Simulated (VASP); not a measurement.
## Lattice of CuBiSeO across functionals and dispersion corrections

How close do the usual functionals, with and without dispersion, come to the cell of CuBiSeO? The levels: LDA, r2SCAN, r2SCAN + rVV10, r2SCAN + D4, optB86b-vdW and rev-vdW-DF2. The start is a computed cell from the Materials Project.

Program: VASP 6.6.1. Level of theory: LDA; plane waves and PAW (Cu, Bi_d, Se, O), in the first sound run; inputs show where later runs differ. Results are calculated unless marked as measured.

The experiments to compare with:

For BiCuSeO, tetragonal layered, LaFeAsO-type (undoped polycrystalline powder from solid state reaction, 298 K), “Investigation of Cu-site disorder in undoped and doped BiCuSeO” (2023, arxiv:2304.00110) gives, by powder XRD, Rietveld refinement: lattice constant a (a of tetragonal cell, undoped) 3.928 ± 0.004 Å; lattice constant c (c of tetragonal cell, undoped) 8.931 ± 0.009 Å.

## 1. Set-up

Before any relaxation, the start is as follows. The structure is tetragonal, space group P4/nmm (No. 129). The conventional cell has a = 3.950 Å, b = 3.950 Å, c = 9.068 Å, α = 90.00°, β = 90.00°, γ = 90.00°. Nearest to Cu lie 4 Se at 2.52 Å and 4 Cu at 2.79 Å. Bi has 4 O at 2.35 Å and 4 Se at 3.27 Å nearest. Nearest to Se lie 4 Cu at 2.52 Å and 4 Bi at 3.27 Å. Nearest to O lie 4 Bi at 2.35 Å. Farther neighbours and most contacts between anions are not listed.

Structure file:

```cif
data_structure
_symmetry_space_group_name_H-M 'P 1'
_symmetry_Int_Tables_number 1
_cell_length_a 3.9497
_cell_length_b 3.9497
_cell_length_c 9.0675
_cell_angle_alpha 90.000
_cell_angle_beta 90.000
_cell_angle_gamma 90.000
_cell_volume 141.46
loop_
_atom_site_label
_atom_site_type_symbol
_atom_site_fract_x
_atom_site_fract_y
_atom_site_fract_z
_atom_site_occupancy
Cu1 Cu 0.00000 0.00000 0.50000 1
Cu2 Cu 0.50000 0.50000 0.50000 1
Bi3 Bi 0.00000 0.50000 0.86018 1
Bi4 Bi 0.50000 0.00000 0.13982 1
Se5 Se 0.50000 0.00000 0.67282 1
Se6 Se 0.00000 0.50000 0.32718 1
O7 O 0.50000 0.50000 0.00000 1
O8 O 0.00000 0.00000 0.00000 1
```

## 2. Relaxation with LDA

Properties are meant for the cell that this level of theory prefers, so cell and atoms are relaxed first (ISIF = 3) until forces and stress are small; EDIFFG sets the threshold. LDA, the lowest rung, knows the local density alone.

INCAR reads:

```
SYSTEM = CuBiSeO
PREC = Accurate
ENCUT = 560
EDIFF = 1E-06
NELM = 100
ISMEAR = -1
SIGMA = 0.05
LREAL = .FALSE.
ALGO = Normal
GGA = CA
NBANDS = 47
LASPH = .TRUE.
LORBIT = 11
LWAVE = .FALSE.
LCHARG = .FALSE.
KPAR = 4
NCORE = 2
IBRION = 2
NSW = 60
ISIF = 3
EDIFFG = -0.01
```

POSCAR reads:

```
CuBiSeO
1.0
    3.9497130000      0.0000000000      0.0000000000
    0.0000000000      3.9497130000      0.0000000000
    0.0000000000      0.0000000000      9.0675050000
Cu Bi Se O
2 2 2 2
Direct
    0.0000000000      0.0000000000      0.5000000000
    0.5000000000      0.5000000000      0.5000000000
    0.0000000000      0.5000000000      0.8601790000
    0.5000000000      0.0000000000      0.1398210000
    0.5000000000      0.0000000000      0.6728240000
    0.0000000000      0.5000000000      0.3271760000
    0.5000000000      0.5000000000      0.0000000000
    0.0000000000      0.0000000000      0.0000000000
```

KPOINTS reads:

```
Automatic mesh
0
Gamma
5 5 2
0 0 0
```

PAW data sets: Cu, Bi_d, Se and O (PBE family, release 64).

On the command line:

```console
$ mpirun -np 8 vasp_std
```

Log:

```text
[banner, memory and clock lines left out]
running    8 mpi-ranks, on    1 nodes
 distrk:  each k-point on    2 cores,    4 groups
 distr:  one band on    2 cores,    1 groups

 POSCAR found type information on POSCAR CuBiSeO
 POSCAR found :  4 types and       8 ions
|                                                                             |
|               ----> ADVICE to this user running VASP <----                  |
|                                                                             |
|     You enforced a specific xc type in the INCAR file but a different       |
|     [... a line on the potential file left out ...]
|     I HOPE YOU KNOW WHAT YOU ARE DOING!                                     |
|                                                                             |

 LDA part: xc-table for (Slater(with rela. corr.)+CA(PZ))
 , standard interpolation
 POSCAR, INCAR and KPOINTS ok, starting setup
 FFT: planning ... GRIDC
 FFT: planning ... GRID_SOFT
 FFT: planning ... GRID
 WAVECAR not read
 entering main loop
       N       E                     dE             d eps       ncg     rms          rms(c)
DAV:   1     0.910881308667E+03    0.91088E+03   -0.36893E+04  1128   0.218E+03
DAV:   2     0.116777651172E+03   -0.79410E+03   -0.76467E+03  1135   0.565E+02
DAV:   3    -0.365539270342E+02   -0.15333E+03   -0.14659E+03  1513   0.242E+02
DAV:   4    -0.489201598716E+02   -0.12366E+02   -0.12164E+02  1577   0.697E+01
DAV:   5    -0.492896353778E+02   -0.36948E+00   -0.36852E+00  1724   0.138E+01    0.158E+01
DAV:   6    -0.463902311112E+02    0.28994E+01   -0.50213E+01  1658   0.102E+02    0.107E+01
DAV:   7    -0.437714795335E+02    0.26188E+01   -0.13652E+01  1520   0.721E+01    0.387E+00
DAV:   8    -0.438380063754E+02   -0.66527E-01   -0.27456E+00  1768   0.108E+01    0.176E+00
DAV:   9    -0.438027618660E+02    0.35245E-01   -0.13217E-01  1623   0.338E+00    0.328E-01
DAV:  10    -0.438031804912E+02   -0.41863E-03   -0.31255E-02  1579   0.238E+00    0.295E-01
DAV:  11    -0.438021110544E+02    0.10694E-02   -0.10521E-02  1842   0.180E+00    0.867E-02
DAV:  12    -0.438021442875E+02   -0.33233E-04   -0.16391E-03  1521   0.674E-01    0.582E-02
DAV:  13    -0.438020822974E+02    0.61990E-04   -0.43059E-04  1712   0.316E-01    0.125E-02
DAV:  14    -0.438020842902E+02   -0.19928E-05   -0.53072E-05  1707   0.566E-02    0.860E-03
DAV:  15    -0.438020840039E+02    0.28634E-06   -0.62903E-06  1424   0.170E-02
   1 F= -.43802084E+02 E0= -.43798847E+02  d E =-.438021E+02
 curvature:   0.00 expect dE= 0.000E+00 dE for cont linesearch  0.000E+00
 trial: gam= 0.00000 g(F)=  0.221E-01 g(S)=  0.620E+00 ort = 0.000E+00 (trialstep = 0.100E+01)
 search vector abs. value=  0.642E+00
 bond charge predicted
       N       E                     dE             d eps       ncg     rms          rms(c)
DAV:   1    -0.568388195148E+02   -0.13037E+02   -0.23776E+02  1384   0.189E+02    0.346E+01
DAV:   2    -0.637379547373E+02   -0.68991E+01   -0.31932E+02  1443   0.249E+02    0.219E+01
DAV:   3    -0.453415684616E+02    0.18396E+02   -0.60796E+01  1564   0.116E+02    0.733E+00
DAV:   4    -0.439525221479E+02    0.13890E+01   -0.21107E+01  1681   0.960E+01    0.595E+00
DAV:   5    -0.438630931098E+02    0.89429E-01   -0.62541E+00  1636   0.284E+01    0.193E+00
DAV:   6    -0.438852809780E+02   -0.22188E-01   -0.37551E-01  1737   0.432E+00    0.155E+00
DAV:   7    -0.438879139243E+02   -0.26329E-02   -0.66136E-01  1705   0.147E+01    0.135E+00
DAV:   8    -0.438489819591E+02    0.38932E-01   -0.13115E-01  1705   0.606E+00    0.304E-01
DAV:   9    -0.438473527661E+02    0.16292E-02   -0.11727E-02  1824   0.122E+00    0.806E-02
DAV:  10    -0.438474148297E+02   -0.62064E-04   -0.20956E-03  1617   0.363E-01    0.704E-02
DAV:  11    -0.438473614273E+02    0.53402E-04   -0.53937E-04  1632   0.297E-01    0.352E-02
DAV:  12    -0.438473437859E+02    0.17641E-04   -0.70291E-05  1298   0.443E-02    0.123E-02
DAV:  13    -0.438473423781E+02    0.14078E-05   -0.14158E-05  1626   0.286E-02    0.348E-03
DAV:  14    -0.438473422432E+02    0.13489E-06   -0.69020E-07   711   0.116E-02
   2 F= -.43847342E+02 E0= -.43845121E+02  d E =-.452582E-01
[... from here on, the cycles between the ionic steps are left out ...]
   3 F= -.43985871E+02 E0= -.43983316E+02  d E =-.183787E+00
   4 F= -.43985850E+02 E0= -.43983303E+02  d E =-.183766E+00
   5 F= -.44002424E+02 E0= -.44001166E+02  d E =-.165733E-01
   6 F= -.44005375E+02 E0= -.44004669E+02  d E =-.195242E-01
   7 F= -.44005384E+02 E0= -.44004657E+02  d E =-.195335E-01
   8 F= -.44006197E+02 E0= -.44005441E+02  d E =-.813156E-03
   9 F= -.44006212E+02 E0= -.44005441E+02  d E =-.828199E-03
  10 F= -.44006603E+02 E0= -.44005801E+02  d E =-.390518E-03
  11 F= -.44006941E+02 E0= -.44006077E+02  d E =-.728897E-03
  12 F= -.44007080E+02 E0= -.44006227E+02  d E =-.139355E-03
  13 F= -.44007084E+02 E0= -.44006240E+02  d E =-.143415E-03
  14 F= -.44007093E+02 E0= -.44006247E+02  d E =-.152200E-03
  15 F= -.44007093E+02 E0= -.44006245E+02  d E =-.152264E-03
  16 F= -.44007094E+02 E0= -.44006246E+02  d E =-.153234E-03
  17 F= -.44007094E+02 E0= -.44006247E+02  d E =-.153113E-03
  18 F= -.44007094E+02 E0= -.44006251E+02  d E =-.153270E-03
  19 F= -.44007078E+02 E0= -.44006233E+02  d E =0.163828E-04
 trial-energy change:    0.000016  1 .order   -0.000016   -0.000080    0.000047
 step:   0.2910(harm=  0.2910)  dis= 0.00022  next Energy=   -44.007119 (dE=-0.252E-04)
 bond charge predicted
       N       E                     dE             d eps       ncg     rms          rms(c)
DAV:   1    -0.440071591233E+02   -0.80986E-04   -0.17975E-03  1392   0.548E-01    0.620E-02
DAV:   2    -0.440071202581E+02    0.38865E-04   -0.61859E-04  1344   0.429E-01    0.300E-02
DAV:   3    -0.440070962177E+02    0.24040E-04   -0.17042E-04  1544   0.255E-01    0.148E-02
DAV:   4    -0.440070924987E+02    0.37189E-05   -0.10998E-05  1574   0.530E-02    0.564E-03
DAV:   5    -0.440070920289E+02    0.46985E-06   -0.15371E-06   633   0.168E-02
  20 F= -.44007092E+02 E0= -.44006245E+02  d E =0.225112E-05
 curvature:  -0.15 expect dE=-0.961E-05 dE for cont linesearch -0.426E-05
 trial: gam= 0.00000 g(F)=  0.912E-05 g(S)=  0.569E-04 ort =-0.711E-04 (trialstep = 0.428E+00)
 search vector abs. value=  0.661E-04
 reached required accuracy - stopping structural energy minimisation
```

It took 2.2 min on 8 MPI ranks of Intel Xeon Platinum 8259CL at 2.50GHz (Skylake/Cascade Lake), shared host; peak memory 1.6 GiB.

The logs omit lines about the potential files and the build; timing stands in the text.

From OUTCAR (step 2):

```text
ion  position               nearest neighbor table
   1  0.000  0.000  0.500-   5 2.52   6 2.52   6 2.52   5 2.52   2 2.79   2 2.79   2 2.79   2 2.79

  LATTYP: Found a simple tetragonal cell.
 ALAT       =     3.9497130000
 C/A-ratio  =     2.2957376903

 Subroutine GETGRP returns: Found 16 space group operations
 (whereof  8 operations were pure point group operations)

The static configuration has the point symmetry D_2d.
 The point group associated with its full space group is D_4h.

 Found     12 irreducible k-points:

   k-points           NKPTS =     12   k-points in BZ     NKDIM =     12   number of bands    NBANDS=     47

   dimension x,y,z NGX =    30 NGY =   30 NGZ =   70
   dimension x,y,z NGXF=    60 NGYF=   60 NGZF=  140

   ENCUT  =  560.0 eV  41.16 Ry    6.42 a.u.   7.62  7.62 17.50*2*pi/ulx,y,z

   NELECT =      76.0000    total number of electrons

 k-points in reciprocal lattice and weights: Automatic mesh
   0.00000000  0.00000000  0.00000000       0.020
   0.20000000  0.00000000  0.00000000       0.080
   0.40000000  0.00000000  0.00000000       0.080
   0.20000000  0.20000000  0.00000000       0.080
   0.40000000  0.20000000  0.00000000       0.160
   0.40000000  0.40000000  0.00000000       0.080
   0.00000000  0.00000000  0.50000000       0.020
   0.20000000  0.00000000  0.50000000       0.080
   0.40000000  0.00000000  0.50000000       0.080
   0.20000000  0.20000000  0.50000000       0.080
   0.40000000  0.20000000  0.50000000       0.160
   0.40000000  0.40000000  0.50000000       0.080

 average (electrostatic) potential at core
       1 -62.7628       2 -62.7628       3-104.0552       4-104.0552       5 -50.6538
       6 -50.6538       7 -68.3111       8 -68.3111

 E-fermi :   7.5482

 k-point     1 :       0.0000    0.0000    0.0000
  band No.  band energies     occupation
    ...
     34       5.7674      2.00000
     35       5.9682      2.00000
     36       6.4922      2.00000
     37       6.8705      2.00000
     38       6.8705      2.00000
     39       7.8056      0.01155
     40       8.3561      0.00000
     41      10.7052      0.00000
     42      10.7052      0.00000
     43      10.7650      0.00000
    ...

 k-point     2 :       0.2000    0.0000    0.0000
  band No.  band energies     occupation
    ...
     34       5.5202      2.00000
     35       6.2663      2.00000
     36       6.6638      2.00000
     37       6.9068      1.99999
     38       7.0178      1.99995
     39       8.8212      0.00000
     40       9.1278      0.00000
     41       9.5007      0.00000
     42      10.2827      0.00000
     43      10.4614      0.00000
    ...

 k-point     3 :       0.4000    0.0000    0.0000
  band No.  band energies     occupation
    ...
     34       5.1483      2.00000
     35       6.5843      2.00000
     36       6.7933      2.00000
     37       6.7984      2.00000
     38       7.1757      1.99884
     39       8.9368      0.00000
     40       9.6450      0.00000
     41      10.1776      0.00000
     42      10.4768      0.00000
     43      10.7446      0.00000
    ...

  Total       -0.0452605     -0.0452605     -0.0731057      0.0000000     -0.0000000      0.0000000
  in kB       -0.5504715     -0.5504715     -0.8891326      0.0000000     -0.0000000      0.0000000
  external PRESSURE =      -0.6633586 kB  Pullay stress =       0.0000000 kB

  energy-cutoff  :      560.00
  volume of cell :      131.73
      direct lattice vectors                 reciprocal lattice vectors
     3.867049488  0.000000000  0.000000000     0.258595087 -0.000000000 -0.000000000
    -0.000000000  3.867049488 -0.000000000     0.000000000  0.258595087 -0.000000000
     0.000000000  0.000000000  8.809187146    -0.000000000  0.000000000  0.113517852

 POSITION                                       TOTAL-FORCE (eV/Angst)
 -----------------------------------------------------------------------------------
      0.00000      0.00000      4.40459        -0.000000     -0.000000      0.000000
      1.93352      1.93352      4.40459         0.000000     -0.000000      0.000000
      0.00000      1.93352      7.54980        -0.000000     -0.000000     -0.006699
      1.93352      0.00000      1.25939         0.000000      0.000000      0.006699
      1.93352      0.00000      5.92893        -0.000000     -0.000000     -0.007047
      0.00000      1.93352      2.88025         0.000000      0.000000      0.007047
      1.93352      1.93352      0.00000         0.000000      0.000000      0.000000
      0.00000      0.00000      0.00000         0.000000     -0.000000      0.000000
 -----------------------------------------------------------------------------------
    total drift:                                0.000000      0.000000      0.000000

  FREE ENERGIE OF THE ION-ELECTRON SYSTEM (eV)
  ---------------------------------------------------
  free  energy   TOTEN  =       -44.0070920289 eV

  energy  without entropy=      -44.0053986043  energy(sigma->0) =      -44.00624532

 reached required accuracy - stopping structural energy minimisation

 total charge
# of ion       s       p       d       tot
------------------------------------------
    1        0.372   0.358   9.287  10.016
    2        0.372   0.358   9.287  10.016
    3        1.631   0.922  10.028  12.580
    4        1.631   0.922  10.028  12.580
    5        1.448   2.373   0.058   3.878
    6        1.448   2.373   0.058   3.878
    7        1.565   3.395   0.000   4.960
    8        1.565   3.395   0.000   4.960
--------------------------------------------------
tot         10.030  14.095  38.744  62.869

[... 3 further parts left out ...]
```

CONTCAR:

```
CuBiSeO
   1.00000000000000
     3.8670494876361188    0.0000000000000000    0.0000000000000000
    -0.0000000000000000    3.8670494876361188   -0.0000000000000000
     0.0000000000000000    0.0000000000000000    8.8091871463181466
  Cu              Bi              Se              O
     2     2     2     2
Direct
     0.0000000000000000    0.0000000000000000    0.5000000000000000
     0.5000000000000000    0.5000000000000000    0.5000000000000000
     0.0000000000000000    0.5000000000000000    0.8570369796621102
     0.5000000000000000    0.0000000000000000    0.1429630203378897
     0.5000000000000000    0.0000000000000000    0.6730398175500977
     0.0000000000000000    0.5000000000000000    0.3269601824499024
     0.5000000000000000    0.5000000000000000    0.0000000000000000
     0.0000000000000000    0.0000000000000000    0.0000000000000000
```

The gap is read on the k-mesh alone, so it is an upper bound where the band edges lie off the mesh. The PAW data sets were made with PBE, though LDA sets exist; this is a small mismatch. The run keeps the 16 symmetry operations of its start, so it cannot find a distortion of lower symmetry.

Relaxation path:

| step | energy less that of the first step (eV) | largest force (eV/Å) | pressure (GPa) | volume (Å³) |
| --- | --- | --- | --- | --- |
| 1 | 0.0000 | 0.3558 | -6.62 | 141.46 |
| 2 | -0.0453 | 1.3447 | 6.60 | 127.01 |
| 3 | -0.1838 | 0.4965 | -0.31 | 133.41 |
| 4 | -0.1838 | 0.5163 | -0.16 | 133.25 |
| 5 | -0.2003 | 0.2114 | 0.02 | 132.32 |
| 6 | -0.2033 | 0.0576 | 0.08 | 131.71 |
| 7 | -0.2033 | 0.0576 | 0.14 | 131.74 |
| 8 | -0.2041 | 0.0273 | -0.15 | 132.00 |
| 9 | -0.2041 | 0.0448 | -0.36 | 132.13 |
| 10 | -0.2045 | 0.0309 | -0.29 | 132.04 |
| 11 | -0.2049 | 0.0244 | -0.19 | 131.88 |
| 12 | -0.2050 | 0.0115 | -0.09 | 131.74 |
| 13 | -0.2050 | 0.0199 | 0.04 | 131.63 |
| 14 | -0.2050 | 0.0157 | 0.02 | 131.67 |
| 15 | -0.2050 | 0.0127 | -0.01 | 131.70 |
| 16 | -0.2050 | 0.0143 | -0.02 | 131.69 |
| 17 | -0.2050 | 0.0154 | -0.01 | 131.68 |
| 18 | -0.2050 | 0.0159 | 0.11 | 131.67 |
| 19 | -0.2050 | 0.0082 | -0.08 | 131.77 |
| 20 | -0.2050 | 0.0070 | -0.07 | 131.73 |

| conventional cell, symmetrised | before | after | change |
| --- | --- | --- | --- |
| a (Å) | 3.950 | 3.867 | -2.1 % |
| b (Å) | 3.950 | 3.867 | -2.1 % |
| c (Å) | 9.068 | 8.809 | -2.8 % |
| volume (Å³/atom) | 17.68 | 16.47 | -6.9 % |

The atoms that moved most (Å, as changes of fractional coordinates times the final cell):

```csv
atom,dx,dy,dz,length
Bi3,0.000,0.000,-0.028,0.028
Bi4,0.000,0.000,0.028,0.028
```

The relaxed structure:

```
Cu Bi Se O
1.0
     3.86705    0.00000    0.00000
     0.00000    3.86705    0.00000
     0.00000    0.00000    8.80919
Cu Bi Se O
2 2 2 2
Direct
  0.00000 0.00000 0.50000
  0.50000 0.50000 0.50000
  0.00000 0.50000 0.85704
  0.50000 0.00000 0.14296
  0.50000 0.00000 0.67304
  0.00000 0.50000 0.32696
  0.50000 0.50000 0.00000
  0.00000 0.00000 0.00000
```

A gap read on the k-mesh alone can miss the band edges.

This step gave:

| Property | Result |
| --- | --- |
| electrons | 76 |
| bands | 47 |
| irreducible k-points | 12 |
| symmetry operations | 16 |
| free energy (TOTEN) | -44.01 eV |
| energy at zero smearing | -44.01 eV |
| Fermi energy | 7.548 eV |
| pressure | -0.06634 GPa |
| metallic | no |
| valence top at k | 0.2, 0.2, 0 |
| conduction bottom at k | 0, 0, 0.5 |
| least direct gap at k | 0, 0, 0.5 |
| SCF cycles over all ionic steps | 140 |
| gap on the k-mesh | 0.3499 eV |
| least direct gap on the k-mesh | 0.4083 eV |

It ends with a largest force of 0.007 eV/Å and a pressure of -0.07 GPa. The conventional cell has a = 3.867 and c = 8.809 Å.

[end of part 1 of 3]

[Lines on the potential files, build, host, timing and source positions are cut from VASP's logs without a mark.]

[Logs are printed without paths, hosts, clocks, repeated set-up lines and the standing remarks that a program may print on its own settings, such as how far it seeks lower states.]

[Hosts, paths, dates, database ids (printed as entryN), source tags and the programs' standing remarks are cut or masked in the printed files.]

[A measured line is paired with the nearest computed mode of its activity, which favours agreement.]

[In band tables of VASP the shares of atoms and orbitals are scaled to a sum of 1 inside the atoms' spheres.]
